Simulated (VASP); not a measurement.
# KPbO3 (Pm-3m) in VASP: a series of runs, part 2 of 2

VASP 6.6.1. Earlier steps stand in the parts before.

## (4) Single point, PBEsol

This run uses another cell than the first one, of 15.26 Å³/atom.

INCAR reads:

```
ALGO = Normal
EDIFF = 1E-7
ENCUT = 520
GGA = PS
ISIF = 2
ISMEAR = 1
LASPH = T
LCHARG = F
LREAL = F
LWAVE = F
NBANDS = 28
NELM = 100
PREC = Accurate
SIGMA = 0.15
```

KPOINTS reads:

```
k-points
0
Gamma
  5 5 5
```

POSCAR reads:

```
KPbO3
1.0
    4.2409687413      0.0000000000      0.0000000000
    0.0000000000      4.2409687413      0.0000000000
    0.0000000000      0.0000000000      4.2409687413
K Pb O
1 1 3
Direct
    0.0000000000      0.0000000000      0.0000000000
    0.5000000000      0.5000000000      0.5000000000
    0.5000000000      0.5000000000      0.0000000000
    0.5000000000      0.0000000000      0.5000000000
    0.0000000000      0.5000000000      0.5000000000
```

Potentials or basis: VASP PAW PBE potentials, release 64 (K_sv, Pb_d, O).

Started as:

```bash
$ cat potpaw_PBE.64/K_sv/POTCAR potpaw_PBE.64/Pb_d/POTCAR potpaw_PBE.64/O/POTCAR > POTCAR
$ mpirun -np 1 vasp_std > vasp.out
```

OUTCAR:

```text
EDIFF = 1E-7
   ENCUT = 520
   GGA = PS
   ISIF = 2
   ISMEAR = 1
   LASPH = T
   LREAL = F
   NELM = 100
   PREC = Accurate

 ion  position               nearest neighbor table
   1  0.000  0.000  0.000-   2 3.67   2 3.67   2 3.67   2 3.67   2 3.67   2 3.67   2 3.67   2 3.67

   2  0.500  0.500  0.500-   3 2.12   4 2.12   5 2.12   3 2.12   4 2.12   5 2.12   1 3.67   1 3.67
                             1 3.67   1 3.67   1 3.67   1 3.67   1 3.67   1 3.67
   3  0.500  0.500  0.000-   2 2.12   2 2.12
   4  0.500  0.000  0.500-   2 2.12   2 2.12
   5  0.000  0.500  0.500-   2 2.12   2 2.12

  LATTYP: Found a simple cubic cell.
 ALAT       =     4.2409687413

  Lattice vectors:

 A1 = (   4.2409687413,   0.0000000000,   0.0000000000)
 A2 = (   0.0000000000,   4.2409687413,   0.0000000000)
 A3 = (   0.0000000000,   0.0000000000,   4.2409687413)

Analysis of symmetry for initial positions (statically):
=====================================================================
 Subroutine PRICEL returns:
 Original cell was already a primitive cell.

 Routine SETGRP: Setting up the symmetry group for a
 simple cubic supercell.

 Subroutine GETGRP returns: Found 48 space group operations
 (whereof 48 operations were pure point group operations)
 out of a pool of 48 trial point group operations.

The static configuration has the point symmetry O_h .

Analysis of symmetry for dynamics (positions and initial velocities):
=====================================================================
 Subroutine PRICEL returns:
 Original cell was already a primitive cell.

 Routine SETGRP: Setting up the symmetry group for a
 simple cubic supercell.

 Subroutine GETGRP returns: Found 48 space group operations
 (whereof 48 operations were pure point group operations)
 out of a pool of 48 trial point group operations.

The dynamic configuration has the point symmetry O_h .

 Subroutine INISYM returns: Found 48 space group operations
 (whereof 48 operations are pure point group operations),
 and found     1 'primitive' translations

----------------------------------------------------------------------------------------

                                     Primitive cell

  volume of cell :      76.2773

  direct lattice vectors                    reciprocal lattice vectors
     4.240968741  0.000000000  0.000000000     0.235795183  0.000000000  0.000000000
     0.000000000  4.240968741  0.000000000     0.000000000  0.235795183  0.000000000
     0.000000000  0.000000000  4.240968741     0.000000000  0.000000000  0.235795183

  length of vectors
     4.240968741  4.240968741  4.240968741     0.235795183  0.235795183  0.235795183

  position of ions in fractional coordinates (direct lattice)
     0.000000000  0.000000000  0.000000000
     0.500000000  0.500000000  0.500000000
     0.500000000  0.500000000  0.000000000
     0.500000000  0.000000000  0.500000000
     0.000000000  0.500000000  0.500000000

  ion indices of the primitive-cell ions
   primitive index   ion index
                 1           1
                 2           2
                 3           3
                 4           4
                 5           5

[... 24 lines left out ...]
 Found     10 irreducible k-points:

 Following reciprocal coordinates:
            Coordinates               Weight
  0.000000  0.000000  0.000000      1.000000
  0.200000  0.000000  0.000000      6.000000
  0.400000  0.000000  0.000000      6.000000
  0.200000  0.200000  0.000000     12.000000
  0.400000  0.200000  0.000000     24.000000
  0.400000  0.400000  0.000000     12.000000
  0.200000  0.200000  0.200000      8.000000
  0.400000  0.200000  0.200000     24.000000
  0.400000  0.400000  0.200000     24.000000
  0.400000  0.400000  0.400000      8.000000
   k-points           NKPTS =     10   k-points in BZ     NKDIM =     10   number of bands    NBANDS=     28
   number of dos      NEDOS =    301   number of ions     NIONS =      5
   total plane-waves  NPLWV =  32768
   dimension x,y,z NGX =    32 NGY =   32 NGZ =   32
   dimension x,y,z NGXF=    64 NGYF=   64 NGZF=   64
   ions per type =               1   1   3
   NGX,Y,Z   is equivalent  to a cutoff of  12.54, 12.54, 12.54 a.u.
   NGXF,Y,Z  is equivalent  to a cutoff of  25.09, 25.09, 25.09 a.u.
 SYSTEM =  unknown system
   PREC   = accura    normal or accurate (medium, high low for compatibility)
   ISTART =      0    job   : 0-new  1-cont  2-samecut
   ICHARG =      2    charge: 1-file 2-atom 10-const
   ISPIN  =      1    spin polarized calculation?
   LNONCOLLINEAR =      F non collinear calculations
   LSORBIT =      F    spin-orbit coupling
   LASPH  =      T    aspherical Exc in radial PAW
   ENCUT  =  520.0 eV  38.22 Ry    6.18 a.u.   7.89  7.89  7.89*2*pi/ulx,y,z
   NELM   =    100;   NELMIN=  2; NELMDL= -5     # of ELM steps
   EDIFF  = 0.1E-06   stopping-criterion for ELM
   LREAL  =      F    real-space projection
   EDIFFG = 0.1E-05   stopping-criterion for IOM
   NSW    =      0    number of steps for IOM
   IBRION =     -1    ionic relax: 0-MD 1-quasi-New 2-CG
   NFREE  =      0    steps in history (QN), initial steepest desc. (CG)
   ISIF   =      2    stress and relaxation
   ISYM   =      2    0-nonsym 1-usesym 2-fastsym
   POTIM  = 0.5000    time-step for ionic-motion
   TEBEG  =    0.0;   TEEND  =   0.0 temperature during run
   PSTRESS=    0.0 pullay stress
   NELECT =      41.0000    total number of electrons
   NUPDOWN=      -1.0000    fix difference up-down
   EMIN   =  10.00;   EMAX   =-10.00  energy-range for DOS
   EFERMI =   0.00;   METHOD = LEGACY
   ISMEAR =     1;   SIGMA  =   0.15  broadening in eV -4-tet -1-fermi 0-gaus
   EFERMI_NEDOS =   21; number of points for ismear=-14 and -15
   IALGO  =     38    algorithm
   IMIX   =      4    mixing-type and parameters
     AMIX     =   0.40;   BMIX     =  1.00
     AMIX_MAG =   1.60;   BMIX_MAG =  1.00
  volume/ion in A,a.u.               =      15.26       102.95
  Fermi-wavevector in a.u.,A,eV,Ry     =   1.331081  2.515378 24.106473  1.771776
  Thomas-Fermi vector in A             =   2.460119
   LORBIT       =      0    0 simple, 1 ext, 2 COOP (PROOUT), +10 PAW based schemes
   GGA     = PS    functional components
   LHFCALC =     F    Hartree Fock is set to
   AEXX    =    0.0000 exact exchange contribution
   IVDW    =     0    specifies the selected vdW correction
   LEPSILON=     F    determine dielectric tensor
   LRPA    =     F    only Hartree local field effects (RPA)
 non-spin polarized calculation
 Methfessel and Paxton  Order N= 1 SIGMA  =   0.15
  energy-cutoff  :      520.00
  volume of cell :       76.28
 maximum number of plane-waves:      2103
 NGX is ok and might be reduce to    32
   NGX = 15   NGY = 15   NGZ = 15

 number of electron      40.9999984 magnetization

 Free energy of the ion-electron system (eV)
  ---------------------------------------------------
  ext. energy  EPLUGINS =         0.00000000
  ---------------------------------------------------
  free energy    TOTEN  =       -24.74988700 eV

  energy without entropy =      -24.75956359  energy(sigma->0) =      -24.75311253

 E-fermi :   1.6552     XC(G=0): -10.2830

 val. band max:        1.5983052785   @ k =   0.4000   0.4000   0.2000
 cond. band min:       1.7826819669   @ k =   0.4000   0.4000   0.4000
 fundamental gap:      0.1843766884
 Fermi energy:         1.6551596911

 k-point     1 :       0.0000    0.0000    0.0000
  band No.  band energies     occupation
      1     -25.2605      2.00000
      2     -15.9091      2.00000
      3     -15.9091      2.00000
      4     -15.7373      2.00000
      5     -13.0672      2.00000
      6     -13.0672      2.00000
[... 299 lines left out ...]
     27      13.1344      0.00000
     28      13.1396      0.00000

------------------------ aborting loop because EDIFF is reached ----------------------------------------

  FORCE on cell =-STRESS in cart. coord.  units (eV):
  Direction    XX          YY          ZZ          XY          YZ          ZX
  --------------------------------------------------------------------------------------
  -------------------------------------------------------------------------------------
  Total        1.2030081      1.2030081      1.2030081      0.0000000     -0.0000000      0.0000000
  in kB       25.2687593     25.2687593     25.2687593      0.0000000     -0.0000000      0.0000000
  external PRESSURE =      25.2687593 kB  Pullay stress =       0.0000000 kB

 VOLUME and BASIS-vectors are now :
 -----------------------------------------------------------------------------
  energy-cutoff  :      520.00
  volume of cell :       76.28
      direct lattice vectors                 reciprocal lattice vectors
     4.240968741  0.000000000  0.000000000     0.235795183  0.000000000  0.000000000
     0.000000000  4.240968741  0.000000000     0.000000000  0.235795183  0.000000000
     0.000000000  0.000000000  4.240968741     0.000000000  0.000000000  0.235795183

 POSITION                                       TOTAL-FORCE (eV/Angst)
 -----------------------------------------------------------------------------------
      0.00000      0.00000      0.00000         0.000000      0.000000      0.000000
      2.12048      2.12048      2.12048         0.000000      0.000000      0.000000
      2.12048      2.12048      0.00000         0.000000      0.000000      0.000000
      2.12048      0.00000      2.12048         0.000000      0.000000      0.000000
      0.00000      2.12048      2.12048         0.000000      0.000000      0.000000
 -----------------------------------------------------------------------------------
    total drift:                                0.000000     -0.000000     -0.000000

  FREE ENERGIE OF THE ION-ELECTRON SYSTEM (eV)
  ---------------------------------------------------
  free  energy   TOTEN  =       -24.7498869993 eV

  energy  without entropy=      -24.7595635931  energy(sigma->0) =      -24.75311253
```

OSZICAR:

```text
N       E                     dE             d eps       ncg     rms          rms(c)
DAV:   1     0.452620421897E+03    0.45262E+03   -0.21050E+04   560   0.163E+03
DAV:   2     0.216813776607E+02   -0.43094E+03   -0.41081E+03   628   0.441E+02
DAV:   3    -0.261588993984E+02   -0.47840E+02   -0.47033E+02   704   0.157E+02
DAV:   4    -0.279016764291E+02   -0.17428E+01   -0.17275E+01   880   0.293E+01
DAV:   5    -0.279643574646E+02   -0.62681E-01   -0.62646E-01   832   0.466E+00    0.105E+01
DAV:   6    -0.247809050698E+02    0.31835E+01   -0.13620E+01   832   0.415E+01    0.438E+00
DAV:   7    -0.247793419403E+02    0.15631E-02   -0.82724E-01   744   0.789E+00    0.266E+00
DAV:   8    -0.247638188720E+02    0.15523E-01   -0.24005E-01   768   0.525E+00    0.868E-01
DAV:   9    -0.247492412067E+02    0.14578E-01   -0.49173E-02   912   0.281E+00    0.140E-01
DAV:  10    -0.247498891451E+02   -0.64794E-03   -0.64375E-03   756   0.549E-01    0.974E-02
DAV:  11    -0.247498785189E+02    0.10626E-04   -0.42355E-04   856   0.188E-01    0.324E-02
DAV:  12    -0.247498872217E+02   -0.87028E-05   -0.40693E-05   792   0.521E-02    0.925E-03
DAV:  13    -0.247498869086E+02    0.31303E-06   -0.89129E-06   880   0.371E-02    0.267E-03
DAV:  14    -0.247498869993E+02   -0.90664E-07   -0.71199E-07   836   0.793E-03
   1 F= -.24749887E+02 E0= -.24753113E+02  d E =0.967659E-02
```

Run time: 20 s. Hardware: 1 thread of Intel Xeon 8259CL, shared host; peak memory 0.18 GiB.

What came out:

* Free energy: -24.7499 eV
* Pressure: 2.5 GPa
* Band gap on the k mesh: zero (an odd number of electrons rules out a gap without spin polarisation)

Levels at points of the mesh, in eV from the Fermi level:
```
           k point  band 19  band 20  band 21  band 22  band 23  band 24
(0.00, 0.00, 0.00)    -0.58    -0.55    -0.55    -0.55     6.98     8.23
```

Caveat: the PAW data sets were made with another functional, which shifts forces and pressure a little; spin-orbit coupling is left out, which moves the levels of the heavy elements; an odd number of electrons without spin polarisation forces a metal; a magnetic or distorted state may lie lower.

## (5) Single point, PBEsol

This run uses another cell than the first one, of 15.61 Å³/atom.

INCAR reads:

```
ALGO     = Normal         # electronic algorithm
EDIFF    = 1E-6           # SCF threshold, eV
ENCUT    = 520            # plane-wave cutoff, eV
GGA      = PS             # functional
ISIF     = 2              # what is computed and relaxed
ISMEAR   = 1              # smearing method
LASPH    = True           # aspherical terms in the spheres
LCHARG   = True           # write CHGCAR
LELF     = True           # ELF
LREAL    = False          # projectors in reciprocal space
LVHAR    = True         
LWAVE    = False          # write WAVECAR
NBANDS   = 28             # bands
NELM     = 60             # most SCF steps
PREC     = Accurate       # precision mode
SIGMA    = 0.15           # smearing width, eV
```

KPOINTS is that of step 4.

Changes to POSCAR since step 4:

```diff
@@ -2,5 +2,5 @@
 1.0
-    4.2409687413      0.0000000000      0.0000000000
-    0.0000000000      4.2409687413      0.0000000000
-    0.0000000000      0.0000000000      4.2409687413
+    4.2731382770      0.0000000000      0.0000000000
+    0.0000000000      4.2731382770      0.0000000000
+    0.0000000000      0.0000000000      4.2731382770
 K Pb O
```

Potentials or basis: VASP PAW PBE potentials, release 64 (K_sv, Pb_d, O).

Started as:

```bash
$ cat potpaw_PBE.64/K_sv/POTCAR potpaw_PBE.64/Pb_d/POTCAR potpaw_PBE.64/O/POTCAR > POTCAR
$ mpirun -np 1 vasp_std > vasp.out
```

OUTCAR:

```text
EDIFF = 1E-6
   ENCUT = 520
   GGA = PS
   ISIF = 2
   ISMEAR = 1
   LASPH = True
   LREAL = False
   NELM = 60
   PREC = Accurate

 ion  position               nearest neighbor table
   1  0.000  0.000  0.000-   2 3.70   2 3.70   2 3.70   2 3.70   2 3.70   2 3.70   2 3.70   2 3.70

   2  0.500  0.500  0.500-   3 2.14   4 2.14   5 2.14   3 2.14   4 2.14   5 2.14   1 3.70   1 3.70
                             1 3.70   1 3.70   1 3.70   1 3.70   1 3.70   1 3.70
   3  0.500  0.500  0.000-   2 2.14   2 2.14
   4  0.500  0.000  0.500-   2 2.14   2 2.14
   5  0.000  0.500  0.500-   2 2.14   2 2.14

  LATTYP: Found a simple cubic cell.
 ALAT       =     4.2731382770

  Lattice vectors:

 A1 = (   4.2731382770,   0.0000000000,   0.0000000000)
 A2 = (   0.0000000000,   4.2731382770,   0.0000000000)
 A3 = (   0.0000000000,   0.0000000000,   4.2731382770)

Analysis of symmetry for initial positions (statically):
=====================================================================
 Subroutine PRICEL returns:
 Original cell was already a primitive cell.

[... 162 lines left out ...]

 val. band max:        1.4012552909   @ k =   0.4000   0.4000   0.2000
 cond. band min:       1.6017299154   @ k =   0.4000   0.4000   0.4000
 fundamental gap:      0.2004746245
 Fermi energy:         1.4621611659

 k-point     1 :       0.0000    0.0000    0.0000
  band No.  band energies     occupation
      1     -25.4728      2.00000
      2     -15.9752      2.00000
      3     -15.9752      2.00000
      4     -15.7887      2.00000
      5     -13.2481      2.00000
      6     -13.2481      2.00000
[... 299 lines left out ...]
     27      12.8676      0.00000
     28      12.8679      0.00000

------------------------ aborting loop because EDIFF is reached ----------------------------------------

  FORCE on cell =-STRESS in cart. coord.  units (eV):
  Direction    XX          YY          ZZ          XY          YZ          ZX
  --------------------------------------------------------------------------------------
  -------------------------------------------------------------------------------------
  Total        0.2227401      0.2227401      0.2227401      0.0000000      0.0000000     -0.0000000
  in kB        4.5737042      4.5737042      4.5737042      0.0000000      0.0000000     -0.0000000
  external PRESSURE =       4.5737042 kB  Pullay stress =       0.0000000 kB

 VOLUME and BASIS-vectors are now :
 -----------------------------------------------------------------------------
  energy-cutoff  :      520.00
  volume of cell :       78.03
      direct lattice vectors                 reciprocal lattice vectors
     4.273138277  0.000000000  0.000000000     0.234020042  0.000000000  0.000000000
     0.000000000  4.273138277  0.000000000     0.000000000  0.234020042  0.000000000
     0.000000000  0.000000000  4.273138277     0.000000000  0.000000000  0.234020042

 POSITION                                       TOTAL-FORCE (eV/Angst)
 -----------------------------------------------------------------------------------
      0.00000      0.00000      0.00000         0.000000      0.000000      0.000000
      2.13657      2.13657      2.13657         0.000000      0.000000      0.000000
      2.13657      2.13657      0.00000         0.000000      0.000000      0.000000
      2.13657      0.00000      2.13657         0.000000      0.000000      0.000000
      0.00000      2.13657      2.13657         0.000000      0.000000      0.000000
 -----------------------------------------------------------------------------------
    total drift:                                0.000000     -0.000000     -0.000000

  FREE ENERGIE OF THE ION-ELECTRON SYSTEM (eV)
  ---------------------------------------------------
  free  energy   TOTEN  =       -24.7679189859 eV

  energy  without entropy=      -24.7823089270  energy(sigma->0) =      -24.77271563
```

Wall time 26 s (1 thread of Intel Xeon 8259CL, shared host); peak memory 0.18 GiB.

What came out:

- Free energy: -24.7679 eV
- Pressure: 0.5 GPa
- Band gap on the k mesh: zero (an odd number of electrons rules out a gap without spin polarisation)

Levels at points of the mesh, in eV from the Fermi level:
```csv
k point,band 18,band 19,band 20,band 21,band 22,band 23,band 24,band 25
"(0.00, 0.00, 0.00)",-0.54,-0.54,-0.51,-0.51,-0.51,6.90,8.24,8.24
```

Caveat: the PAW data sets were made with another functional, which shifts forces and pressure a little; spin-orbit coupling is left out, which moves the levels of the heavy elements; an odd number of electrons without spin polarisation forces a metal; a magnetic or distorted state may lie lower.

## (6) Summary

| cell | gap on the mesh (eV) | pressure (GPa) |
| --- | --- | --- |
| a = 4.137 Å, 5 atoms | none | 10.4 |
| a = 4.199 Å, 5 atoms | none | 5.5 |
| a = 4.241 Å, 5 atoms | none | 2.5 |
| a = 4.273 Å, 5 atoms | none | 0.5 |

Alike in all rows: task single point; level PBEsol; potentials or basis VASP PAW PBE potentials, release 64 (K_sv, Pb_d, O); no spin polarisation; k mesh 5 × 5 × 5; cutoff (eV) 520; smearing methfessel-paxton 0.15 eV.

Caveats: the PAW data sets were made with another functional, which shifts forces and pressure a little; spin-orbit coupling is left out, which moves the levels of the heavy elements; an odd number of electrons without spin polarisation forces a metal; a magnetic or distorted state may lie lower; the cell stands under pressure (at least some runs).

Absolute energies hang on the potentials; compare differences alone.
